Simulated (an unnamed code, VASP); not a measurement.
## TiFe: VASP beside the unnamed code

Wanted: the spread between two codes on one cell, functional and k mesh. The cell is taken from a series of runs on this material, whose earlier steps may have relaxed, scaled, displaced or heated it; both programs get it as it stands.

Method: plane waves, with VASP 6.6.1 beside it; single point at r2SCAN with rVV10, in the unnamed code.

### 1. Set-up

The structure is cubic, space group Pm-3m (No. 221). Conventional cell: a = 2.976 Å, b = 2.976 Å, c = 2.976 Å, α = 90.00°, β = 90.00°, γ = 90.00°. Ti has 8 Fe at 2.58 Å nearest. Fe has 8 Ti at 2.58 Å nearest. Farther neighbours are not listed.

### 2. The unnamed code: single point, r2SCAN with rVV10

The unnamed code runs on its default PAW (the set named soft_2) files.

With cell and atoms fixed, the geometry can't cause a difference; cores, projectors, grids and the points listed under the comparison can.

Contents of input.yaml:

```yaml
crystal:
  lattice:
    - [2.976, 0.0, 0.0]
    - [0.0, 2.976, 0.0]
    - [0.0, 0.0, 2.976]
  atoms:
    - { symbol: Ti, position: [0.5, 0.5, 0.5], spin: 1.0 }
    - { symbol: Fe, position: [0.0, 0.0, 0.0], spin: 3.0 }
hamiltonian:
  xc: r2scan
  pseudopotentials: { kind: paw }
  dispersion: rvv10
magnetization:
  spin_polarized: true
kpoints:
  mp_grid: { grid: [8, 8, 8] }
scf:
  occupations: { method: methfessel_paxton, width: 0.2 }
  n_extra_bands: 8
output:
  forces: true
  stress: true
  eigenvalues: true
```

On the command line:

```sh
$ dft run input.yaml --threads 2 --pin off --max-ram 4608MiB --backend cpu --events-out ev --progress --plain --runs-dir out
```

Numbers of over 12 decimals in the logs are rounded to 6 here.

The log of the run:

```text
scf.n_extra_bands = 8 over 14 filled bands (N_el = 28.0): the run solves 22 bands
Engine: dft, aarch64-unknown-linux-gnu
Pseudopotentials: kind: paw
Pseudopotential: Ti, paw, valence charge 12, recommended cutoff 500 eV (meta_gga), Ti.paw
Pseudopotential: Fe, paw, valence charge 16, recommended cutoff 500 eV (meta_gga), Fe.paw
Functional definition: r2SCAN+rVV10
  parameter k0 = 0.174
  parameter k1 = 0.065
  parameter a1 = 4.9479
  exchange = r2scan_x(k0 = k0, k1 = k1, a1 = a1)
  correlation = r2scan_c + rvv10(11.95, 0.0093)
Crystal: 2 atoms, lattice volume = 26.357 Å³
Basis set: ecut = 500 eV, 691 PW (Γ), exchange–correlation on 100×100×100 points (64 copies of the dense FFT grid, shifted against one another)
Bands: 22, of which v1, the nominal top of the filled ones, is band 14 counted from 1 (13 counted from 0)
Symmetry: 48 space group operations
Space group: Pm-3m (ITA 221), of the structure as read, at distance tolerance 3.0e-5 Å
Magnetic group: BNS 221.92 (UNI 1594), of the structure as read, at distance tolerance 3.0e-5 Å
k-points: 35 of 512
Non-local potential: Ti, projectors of the file, l = 0: 3, l = 1: 2, l = 2: 3, l = 3: 1
Non-local potential: Fe, projectors of the file, l = 0: 3, l = 1: 2, l = 2: 3, l = 3: 1
PAW form: soft (Blöchl's): semilocal exchange-correlation on the pseudo side does not see the compensation charge
rVV10 density: all electrons in the spheres
PAW frozen core: Ti, regenerated for the run's functional (the file was generated under x = pbe(κ = 0.804, μ = 0.219515), c = pbe(β = 0.066725))
PAW frozen core: Fe, regenerated for the run's functional (the file was generated under x = pbe(κ = 0.804, μ = 0.219515), c = pbe(β = 0.066725))
PAW one-centre angular grid: Ti, 590 points (default); XC on 160 Gauss nodes
PAW one-centre angular grid: Fe, 590 points (default); XC on 160 Gauss nodes
Initial density: superposition of atomic densities (chi_scale 0.1, normalization cell)
Starting moments: Σ|m| = 4 μB on 2 of 2 sites
Initial wavefunctions: pseudopotential atomic-orbital guess
Functional: x = r2scan, c = r2scan + rvv10(b = 11.95, C = 0.0093); τ floored in thin density (d = 2e-4 eV/Å³)
SCF iter   1: F=—  HF=-6988.067613 eV  |F-HF|=—  |Δ(HF+E_count)|=         —  Δρ=8.35e-2 (↑8.35e-2 ↓4.11e-2)  dr2=2.13e0  dr2_τ=3.22e-2  dr2_m=4.57e-1  M=2.567 μB ∫|m|=2.755 μB  β_m=0.84  ethr=3.10e-3  ⟨swp⟩=4.5  Hψ=5638  notcnv=0
Mixer restart at iter 1: flushing history
preconditioner: auto → none  [metal: Δε(μ)=0.014 eV  Ē_g=8.181 eV  σ=0.200 eV  W_gap=0.04  n_scr=6 (ndim 8)  ℏωp=25.1 eV  f_vac=0.000  D(μ)=2.62/eV (n_scr^D=32)  sad-step TF]
SCF iter   2: F=—  HF=-6987.736587 eV  |F-HF|=—  |Δ(HF+E_count)|=   3.31e-1  Δρ=3.76e-2 (↑3.76e-2 ↓2.13e-2)  dr2=8.08e-1  dr2_τ=7.08e-3  dr2_m=6.74e-2  M=2.174 μB ∫|m|=2.763 μB  β_m=1.00  ethr=3.10e-3  ⟨swp⟩=2.6  Hψ=2920  notcnv=0  defer=131  κ⁻¹=1.0e0(r=1)
SCF iter   3: F=—  HF=-6987.987872 eV  |F-HF|=—  |Δ(HF+E_count)|=   2.51e-1  Δρ=1.52e-2 (↑1.52e-2 ↓1.01e-2)  dr2=7.09e-2  dr2_τ=2.57e-3  dr2_m=1.42e-2  M=1.779 μB ∫|m|=2.985 μB  β_m=1.00  ethr=2.89e-3  ⟨swp⟩=2.3  Hψ=2482  notcnv=0  defer=131  κ⁻¹=4.8e-1(r=2)
SCF iter   4: F=—  HF=-6989.044838 eV  |F-HF|=—  |Δ(HF+E_count)|=         —  Δρ=4.46e-2 (↑4.46e-2 ↓3.67e-2)  dr2=8.52e-2  dr2_τ=1.21e-2  dr2_m=3.45e-1  M=0.733 μB ∫|m|=3.335 μB  β_m=1.00  ethr=2.53e-4  ⟨swp⟩=1.9  Hψ=2463  notcnv=0  defer=131
Mixer restart at iter 4: flushing history
SCF iter   5: F=—  HF=-6989.211301 eV  |F-HF|=—  |Δ(HF+E_count)|=   1.66e-1  Δρ=5.05e-2 (↑3.94e-2 ↓5.05e-2)  dr2=1.74e0  dr2_τ=4.86e-3  dr2_m=1.25e-2  M=0.616 μB ∫|m|=3.258 μB  β_m=1.00  ethr=1.79e-4  ⟨swp⟩=2.1  Hψ=2992  notcnv=0  defer=141
SCF iter   6: F=—  HF=-6989.151407 eV  |F-HF|=—  |Δ(HF+E_count)|=   5.99e-2  Δρ=2.43e-2 (↑2.43e-2 ↓1.50e-2)  dr2=3.24e-1  dr2_τ=3.66e-3  dr2_m=1.26e-2  M=0.564 μB ∫|m|=3.255 μB  β_m=1.00  ethr=1.79e-4  ⟨swp⟩=2.6  Hψ=3533  notcnv=0  defer=156  κ⁻¹=1.0e0(r=1)
SCF iter   7: F=—  HF=-6989.096012 eV  |F-HF|=—  |Δ(HF+E_count)|=   5.54e-2  Δρ=3.80e-3 (↑3.42e-3 ↓3.80e-3)  dr2=1.27e-2  dr2_τ=1.40e-4  dr2_m=1.73e-4  M=0.581 μB ∫|m|=3.246 μB  β_m=1.00  ethr=1.79e-4  ⟨swp⟩=2.0  Hψ=3214  notcnv=0  defer=156  κ⁻¹=5.1e-3(r=2)
SCF iter   8: F=—  HF=-6989.111930 eV  |F-HF|=—  |Δ(HF+E_count)|=   1.59e-2  Δρ=2.93e-3 (↑1.46e-3 ↓2.93e-3)  dr2=3.93e-3  dr2_τ=2.45e-5  dr2_m=3.79e-4  M=0.570 μB ∫|m|=3.220 μB  β_m=1.00  ethr=4.52e-5  ⟨swp⟩=1.8  Hψ=1922  notcnv=0  defer=155  κ⁻¹=4.4e-4(r=3)
[...]
Mixer restart at iter 12: flushing history
iteration 12: the input's own smearing fills from here on; a Gaussian of 0.2 eV has filled iterations ahead of it
SCF iter  13: F=—  HF=-6989.114337 eV  |F-HF|=—  |Δ(HF+E_count)|=   8.72e-5  S|Δr|=    0.00e0  Δρ=2.63e-4 (↑1.61e-4 ↓2.63e-4)  dr2=1.19e-5  dr2_τ=7.86e-7  dr2_m=7.15e-6  M=0.540 μB ∫|m|=3.114 μB  β_m=1.20  ethr=3.04e-8  ⟨swp⟩=2.4  Hψ=2476  notcnv=0  defer=155  κ⁻¹=1.0e0(r=1)
SCF iter  14: F=—  HF=-6989.114354 eV  |F-HF|=—  |Δ(HF+E_count)|=   1.75e-5  S|Δr|=    0.00e0  Δρ=4.03e-4 (↑4.03e-4 ↓3.25e-4)  dr2=1.34e-4  dr2_τ=6.34e-7  dr2_m=1.33e-6  M=0.541 μB ∫|m|=3.116 μB  β_m=1.20  ethr=3.04e-8  ⟨swp⟩=2.5  Hψ=2425  notcnv=0  defer=155  κ⁻¹=6.8e-1(r=2)
SCF iter  15: F=—  HF=-6989.114350 eV  |F-HF|=—  |Δ(HF+E_count)|=   3.89e-6  S|Δr|=    0.00e0  Δρ=1.63e-4 (↑1.63e-4 ↓1.32e-4)  dr2=1.35e-6  dr2_τ=8.91e-8  dr2_m=3.56e-6  M=0.541 μB ∫|m|=3.118 μB  β_m=1.20  ethr=3.04e-8  ⟨swp⟩=2.0  Hψ=1822  notcnv=0  defer=155  κ⁻¹=1.9e-3(r=3)
SCF iter  16: F=—  HF=-6989.114363 eV  |F-HF|=—  |Δ(HF+E_count)|=   1.24e-5  S|Δr|=    0.00e0  Δρ=1.07e-4 (↑1.07e-4 ↓1.02e-4)  dr2=6.54e-7  dr2_τ=3.38e-8  dr2_m=1.67e-6  M=0.542 μB ∫|m|=3.122 μB  β_m=1.20  ethr=4.81e-9  ⟨swp⟩=2.1  Hψ=1862  notcnv=0  defer=155  κ⁻¹=2.5e-4(r=4)
SCF iter  17: F=—  HF=-6989.114390 eV  |F-HF|=—  |Δ(HF+E_count)|=   2.71e-5  S|Δr|=    0.00e0  Δρ=1.08e-4 (↑4.91e-5 ↓1.08e-4)  dr2=1.93e-6  dr2_τ=2.44e-8  dr2_m=1.20e-6  M=0.543 μB ∫|m|=3.129 μB  β_m=1.20  ethr=2.34e-9  ⟨swp⟩=2.5  Hψ=2443  notcnv=0  defer=155  κ⁻¹=5.3e-5(r=5)
SCF iter  18: F=—  HF=-6989.114405 eV  |F-HF|=—  |Δ(HF+E_count)|=   1.48e-5  S|Δr|=    0.00e0  Δρ=8.44e-5 (↑2.79e-5 ↓8.44e-5)  dr2=1.49e-6  dr2_τ=1.18e-8  dr2_m=6.64e-7  M=0.544 μB ∫|m|=3.134 μB  β_m=1.20  ethr=2.34e-9  ⟨swp⟩=2.0  Hψ=2398  notcnv=0  defer=155  κ⁻¹=2.5e-5(r=6)
SCF iter  19: F=—  HF=-6989.114418 eV  |F-HF|=—  |Δ(HF+E_count)|=   1.35e-5  S|Δr|=    0.00e0  Δρ=2.61e-5 (↑1.50e-5 ↓2.61e-5)  dr2=5.72e-8  dr2_τ=1.18e-9  dr2_m=9.62e-8  M=0.546 μB ∫|m|=3.141 μB  β_m=1.20  ethr=3.57e-10  ⟨swp⟩=7.8  Hψ=7659  notcnv=0  κ⁻¹=5.3e-6(r=7)
SCF iter  20: F=—  HF=-6989.114420 eV  |F-HF|=—  |Δ(HF+E_count)|=   1.72e-6  S|Δr|=    0.00e0  Δρ=7.85e-6 (↑7.85e-6 ↓7.76e-6)  dr2=2.08e-9  dr2_τ=1.63e-10  dr2_m=1.34e-8  M=0.546 μB ∫|m|=3.144 μB  β_m=1.20  ethr=2.04e-10  ⟨swp⟩=5.2  Hψ=5935  notcnv=0  κ⁻¹=1.8e-6(r=8)
SCF iter  21: F=-6989.114420 eV  HF=-6989.114420 eV  |F-HF|=2.99e-8  |Δ(HF+E_count)|=   3.92e-7  S|Δr|=    0.00e0  Δρ=1.86e-6 (↑1.86e-6 ↓1.64e-6)  dr2=5.20e-10  dr2_τ=2.15e-11  dr2_m=4.72e-10  M=0.547 μB ∫|m|=3.145 μB  ethr=7.42e-12  ⟨swp⟩=5.0  Hψ=5793  notcnv=0
SCF 1 converged in 21 iterations: F = -6989.114420 eV  dr2 = 5.20e-10
  greatest PAW one-centre occupation: 1.003 electrons in one spin orbital (limit 2), on the Fe atom at site 1 (counted from 0), in its partial waves of l = 1
this state was not tested for a lower state beside it, because cold or Methfessel-Paxton smearing, or corrected tetrahedra, fill the levels in a way that the test cannot read (fill_not_monotonic; see scf.lower_state_search)
SCF converged after 21 iterations
Magnetization: 0.5467 μB (14.2733 up, 13.7267 down)
Absolute magnetization: 3.1452 μB (∫|ρ↑−ρ↓|, with the PAW one-centre terms)
Spin contamination: 0.7166 ħ² per cell (⟨S²⟩ above its minimum at these occupations)
Per-site moments (μB) at R_I (Å): [(-0.823598, 1.063133), (1.835004, 1.063133)]
Free energy (F): -6989.114420 eV
Harris-Foulkes:  -6989.114420 eV  (|F-HF|=2.99e-8)
Internal energy: -6989.117034 eV  (E = F + TS)
E sigma→0 (E₀):  -6989.115074 eV
Entropy (-TS):   0.002614 eV (1.307 meV/atom)
Fermi energy:    16.760414 eV
Step filling:    the computed levels leave a gap of 0.0088 eV = 0.0 smearing widths at the electron count; against every level under it full and every level over it empty, smearing changes F+E_penalty+E_count by +1.000 meV and its σ→0 estimate by +0.346 meV
--- Per-component energies (eV) ---
  E_band       = -386.028090
  E_kinetic    = 628.902233
  E_local      = -2964.729178  (includes V_loc(G=0)·N_el)
  E_nonlocal   = 225.941455
  E_hartree    = 1253.490504
  E_xc         = -206.509821
  E_vxc        = -303.587379  (∫ρ·V_xc dr)
  E_paw        = -2434.959287  (= ΣΔE_a)
  E_vpaw       = -501.187322  (= ΣTr[D̂ρ^β])
  E_aug_tail   = 0.000190  (compensation charges beyond the density's cutoff)
  E_vtau       = 21.651598  (kinetic-family band-sum trace: ∫τ·v_τ [+ j·A + Jᵃ·Aᵃ] dr)
  E_ewald      = -3490.710198
  E_core_change = -0.542932  (= ΣΔE_core)
  E_smearing   = 0.002614  (= −TS)
  E_closure    = -0.000000  (closes the sum)
  Σ components = -6989.114420   (vs F -6989.114420, Δ=0.00e0)
--- Forces (eV/Å), atoms counted from 1 ---
  atom   1  Ti     0.00000000    -0.00000000    -0.00000000
  atom   2  Fe    -0.00000000     0.00000000     0.00000000
  max |Σ_I F_I| component: 8.11e-29 eV/Å
--- Stress (GPa, compression-positive) ---
        1.979468       0.000000       0.000000
        0.000000       1.979468       0.000000
        0.000000       0.000000       1.979468
  P = ⅓ Tr σ = 1.9795 GPa (19.795 kbar)
--- Band table (eV; the first three rows and the last of 70) ---
  k-point 0 ↑: bands = [... 10 lower, 12.7340, 15.0706, 15.0706, 15.0706, 18.4106, 18.4106, 20.7803, 20.7803, ... 4 higher]
  k-point 1 ↑: bands = [... 10 lower, 12.8812, 15.0377, 15.0377, 15.1157, 18.2736, 18.4487, 20.3484, 20.3484, ... 4 higher]
  k-point 2 ↑: bands = [... 10 lower, 13.2400, 14.9635, 14.9635, 15.2286, 17.9083, 18.3456, 19.5216, 19.5216, ... 4 higher]
  k-point 34 ↓: bands = [... 10 lower, 14.6563, 15.2697, 15.2697, 15.2697, 19.0333, 19.0333, 20.4500, 20.4500, ... 4 higher]
```

It took 17 s on 2 threads of Arm Neoverse N1, shared host; peak memory 0.41 GiB.

Reading the cycles: dr2 is the Hartree energy of the density residual (eV), the measure of convergence; HF is the Harris–Foulkes estimate of the energy, which meets the free energy F at convergence.

The run ends at a pressure of 1.98 GPa.

[end of part 1 of 2]

[Lines on the potential files, build, host, timing and source positions are cut from VASP's logs without a mark.]

[Logs are printed without paths, hosts, clocks, repeated set-up lines and the standing remarks that a program may print on its own settings, such as how far it seeks lower states.]

[Hosts, paths, dates, database ids (printed as entryN), source tags and the programs' standing remarks are cut or masked in the printed files.]
